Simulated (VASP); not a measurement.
VASP 6.6.1, PBE single-point calculation, RbLuSe₂ (strained measured structure)

INCAR

```
LWAVE = .FALSE.
IBRION = -1
ENCUT = 520
LASPH = .TRUE.
EDIFF = 1E-7
PREC = Accurate
NSW = 0
LREAL = .FALSE.
SIGMA = 0.02
ISIF = 2
LELF = .TRUE.
ISMEAR = -1
NBANDS = 23
GGA = PE
LCHARG = .TRUE.
NELM = 120
```

KPOINTS

```
KPOINTS created by Atomic Simulation Environment
0
Gamma
8 8 8
0 0 0
```

KPOINTS_OPT

```
special points
9
Reciprocal
0.0000000000 0.0000000000 0.0000000000 1
0.5000000000 0.5000000000 0.5000000000 1
0.8181825203 0.1818174797 0.5000000000 1
0.5000000000 -0.1818174797 0.1818174797 1
0.5000000000 0.0000000000 0.0000000000 1
0.3409087399 -0.3409087399 0.0000000000 1
0.6590912601 0.0000000000 0.3409087399 1
0.5000000000 0.0000000000 0.5000000000 1
0.0000000000 0.5000000000 0.5000000000 1
```

POSCAR

```
Rb Lu Se
 1.0000000000000000
     2.1492279408753352    1.2408573302142403    7.9305396293000001
    -2.1492279408753352    1.2408573302142403    7.9305396293000001
     0.0000000000000000   -2.4817146604284805    7.9305396293000001
 Rb  Lu  Se
   1   1   2
Cartesian
  0.0000000000000000  0.0000000000000000  0.0000000000000000
 -0.0000000000000001 -0.0000000000000001 11.8958094439499984
 -0.0000000000000000  0.0000000000000000  5.4517885321022472
 -0.0000000000000000 -0.0000000000000001 18.3398303557977442
```

VASP ran with the recommended PBE PAW datasets (30 valence electrons in the cell).

Command

```
mpirun -np 1 vasp_std
```

From OUTCAR

```
k-points           NKPTS =     65   k-points in BZ     NKDIM =     65   number of bands    NBANDS=     23

   NELECT =      30.0000    total number of electrons

   dimension x,y,z NGX =    64 NGY =   64 NGZ =   64
   dimension x,y,z NGXF=   128 NGYF=  128 NGZF=  128

  energy-cutoff  :      520.00
  volume of cell :      126.90
      direct lattice vectors                 reciprocal lattice vectors
     2.149227941  1.240857330  7.930539629     0.232641681  0.134315737  0.042031608
    -2.149227941  1.240857330  7.930539629    -0.232641681  0.134315737  0.042031608
     0.000000000 -2.481714660  7.930539629     0.000000000 -0.268631474  0.042031608

 k-points in reciprocal lattice and weights: KPOINTS created by Atomic Simulation Env
   0.00000000  0.00000000  0.00000000       0.002
   0.12500000  0.00000000  0.00000000       0.012
   0.25000000  0.00000000  0.00000000       0.012
   0.37500000 -0.00000000  0.00000000       0.012
   0.50000000  0.00000000  0.00000000       0.006
   0.12500000  0.12500000  0.00000000       0.012
   0.25000000  0.12500000  0.00000000       0.023
   0.37500000  0.12500000  0.00000000       0.023
   ...

 E-fermi :   1.5521

 k-point     1 :       0.0000    0.0000    0.0000
  band No.  band energies     occupation
      1     -25.2616      2.00000
      2     -25.1668      2.00000
      3     -25.1668      2.00000
      4     -25.1465      2.00000
      5     -10.6083      2.00000
      6     -10.2007      2.00000
      7      -9.1586      2.00000
      8      -9.1586      2.00000
      9      -8.8498      2.00000
     10      -1.7887      2.00000
     11      -0.4146      2.00000
     12      -0.4146      2.00000
     13       0.9666      2.00000
     14       1.1294      2.00000
     15       1.1294      2.00000
     16       3.6286      0.00000
     17       4.4025      0.00000
     18       4.4322      0.00000
     19       4.4322      0.00000
     20       5.9796      0.00000
     21       6.4601      0.00000
     22       6.4601      0.00000
     23       7.1614      0.00000

 k-point     2 :       0.1250    0.0000    0.0000
  band No.  band energies     occupation
      1     -25.2601      2.00000
      2     -25.1741      2.00000
      3     -25.1683      2.00000
      4     -25.1429      2.00000
      5     -10.5448      2.00000
      6     -10.1691      2.00000
      7      -9.1963      2.00000
      8      -9.1706      2.00000
      9      -8.8884      2.00000
     10      -1.6547      2.00000
     11      -0.5851      2.00000
     12      -0.3739      2.00000
     13       0.4302      2.00000
     14       0.9468      2.00000
     15       1.0030      2.00000
     16       4.0979      0.00000
     17       4.3920      0.00000
     18       4.7141      0.00000
     19       4.8150      0.00000
     20       5.7127      0.00000
     21       6.5043      0.00000
     22       6.9602      0.00000
     23       7.3909      0.00000

 k-point     3 :       0.2500    0.0000    0.0000
  band No.  band energies     occupation
      1     -25.2566      2.00000
      2     -25.1915      2.00000
      3     -25.1721      2.00000
      4     -25.1344      2.00000
      5     -10.3819      2.00000
      6     -10.1091      2.00000
      7      -9.2687      2.00000
      8      -9.1994      2.00000
      9      -8.9771      2.00000
     10      -1.4855      2.00000
     11      -0.8819      2.00000
     12      -0.4025      2.00000
     13      -0.2741      2.00000
     14       0.5878      2.00000
     15       0.8875      2.00000
     16       3.9524      0.00000
     17       4.9257      0.00000
     18       5.2535      0.00000
     19       5.5074      0.00000
     20       6.0389      0.00000
     21       6.4801      0.00000
     22       6.7140      0.00000
     23       7.3684      0.00000

 k-point     4 :       0.3750   -0.0000    0.0000
  band No.  band energies     occupation
      1     -25.2532      2.00000
      2     -25.2087      2.00000
      3     -25.1759      2.00000
      4     -25.1258      2.00000
      5     -10.2433      2.00000
      6     -10.0238      2.00000
      7      -9.3156      2.00000
      8      -9.2279      2.00000
      9      -9.0714      2.00000
     10      -1.8077      2.00000
     11      -1.0701      2.00000
     12      -0.3394      2.00000
     13      -0.1622      2.00000
     14       0.2836      2.00000
     15       0.4992      2.00000
     16       3.7625      0.00000
     17       5.3969      0.00000
     18       5.4664      0.00000
     19       5.6610      0.00000
     20       6.1252      0.00000
     21       7.0500      0.00000
     22       7.1236      0.00000
     23       7.4618      0.00000

 k-point     5 :       0.5000    0.0000    0.0000
  band No.  band energies     occupation
      1     -25.2518      2.00000
      2     -25.2157      2.00000
      3     -25.1775      2.00000
      4     -25.1223      2.00000
      5     -10.2233      2.00000
      6      -9.9394      2.00000
      7      -9.3355      2.00000
      8      -9.2396      2.00000
      9      -9.1165      2.00000
     10      -2.0129      2.00000
     11      -1.1200      2.00000
     12      -0.0968      2.00000
     13       0.0281      2.00000
     14       0.0685      2.00000
     15       0.1507      2.00000
     16       3.7114      0.00000
     17       5.3212      0.00000
     18       5.3630      0.00000
     19       5.8304      0.00000
     20       6.6874      0.00000
     21       7.0354      0.00000
     22       7.3456      0.00000
     23       7.5713      0.00000

 k-point     6 :       0.1250    0.1250    0.0000
  band No.  band energies     occupation
      1     -25.2602      2.00000
      2     -25.1741      2.00000
      3     -25.1684      2.00000
      4     -25.1429      2.00000
      5     -10.5573      2.00000
      6     -10.1501      2.00000
      7      -9.1959      2.00000
      8      -9.1706      2.00000
      9      -8.8966      2.00000
     10      -1.6371      2.00000
     11      -0.5904      2.00000
     12      -0.3639      2.00000
     13       0.4292      2.00000
     14       0.9265      2.00000
     15       0.9680      2.00000
     16       4.0621      0.00000
     17       4.5393      0.00000
     18       4.6993      0.00000
     19       4.7912      0.00000
     20       5.7101      0.00000
     21       6.6281      0.00000
     22       6.8326      0.00000
     23       7.3921      0.00000

 k-point     7 :       0.2500    0.1250    0.0000
  band No.  band energies     occupation
      1     -25.2577      2.00000
      2     -25.1856      2.00000
      3     -25.1718      2.00000
      4     -25.1368      2.00000
      5     -10.4479      2.00000
      6     -10.1001      2.00000
      7      -9.2422      2.00000
      8      -9.1975      2.00000
      9      -8.9618      2.00000
     10      -1.4624      2.00000
     11      -0.8133      2.00000
     12      -0.3433      2.00000
     13      -0.1955      2.00000
     14       0.6022      2.00000
     15       0.9256      2.00000
     16       4.4247      0.00000
     17       4.4842      0.00000
     18       4.9353      0.00000
     19       5.5605      0.00000
     20       5.8359      0.00000
     21       6.3449      0.00000
     22       7.1917      0.00000
     23       7.4573      0.00000

 k-point     8 :       0.3750    0.1250    0.0000
  band No.  band energies     occupation
      1     -25.2542      2.00000
      2     -25.2011      2.00000
      3     -25.1774      2.00000
      4     -25.1283      2.00000
      5     -10.2623      2.00000
      6     -10.0763      2.00000
      7      -9.2827      2.00000
      8      -9.2359      2.00000
      9      -9.0429      2.00000
     10      -1.5879      2.00000
     11      -1.0323      2.00000
     12      -0.4136      2.00000
     13      -0.3282      2.00000
     14       0.2429      2.00000
     15       0.7160      2.00000
     16       4.1758      0.00000
     17       5.0619      0.00000
     18       5.3913      0.00000
     19       5.6611      0.00000
     20       6.0998      0.00000
     21       6.7044      0.00000
     22       6.9185      0.00000
     23       7.4683      0.00000

 ...

  Total       -2.0028369     -2.0028369     -0.5838810      0.0000000     -0.0000000      0.0000000
  in kB      -25.2870313    -25.2870313     -7.3718520      0.0000000     -0.0000000      0.0000000
  external PRESSURE =     -19.3153049 kB  Pullay stress =       0.0000000 kB

 POSITION                                       TOTAL-FORCE (eV/Angst)
 -----------------------------------------------------------------------------------
      0.00000      0.00000      0.00000         0.000000      0.000000      0.000000
      0.00000      0.00000     11.89581         0.000000     -0.000000      0.000000
      0.00000      0.00000      5.45179         0.000000      0.000000      0.007119
      0.00000      0.00000     18.33983         0.000000      0.000000     -0.007119
 -----------------------------------------------------------------------------------
    total drift:                                0.000000      0.000000      0.000000

  FREE ENERGIE OF THE ION-ELECTRON SYSTEM (eV)
  ---------------------------------------------------
  free  energy   TOTEN  =       -19.1552941735 eV

  energy  without entropy=      -19.1552941735  energy(sigma->0) =      -19.15529417
```

| Property | Result |
| --- | --- |
| gap between bands v and c | 2.23 eV |
| least direct gap | 2.50 eV |
| pressure | -1.9 GPa |

Band v is the last that the valence electrons fill when counted band by band, and c is the next.

The run took about 11 min on one core of a shared host (Intel Xeon Platinum 8488C) and held 0.69 GiB at most.
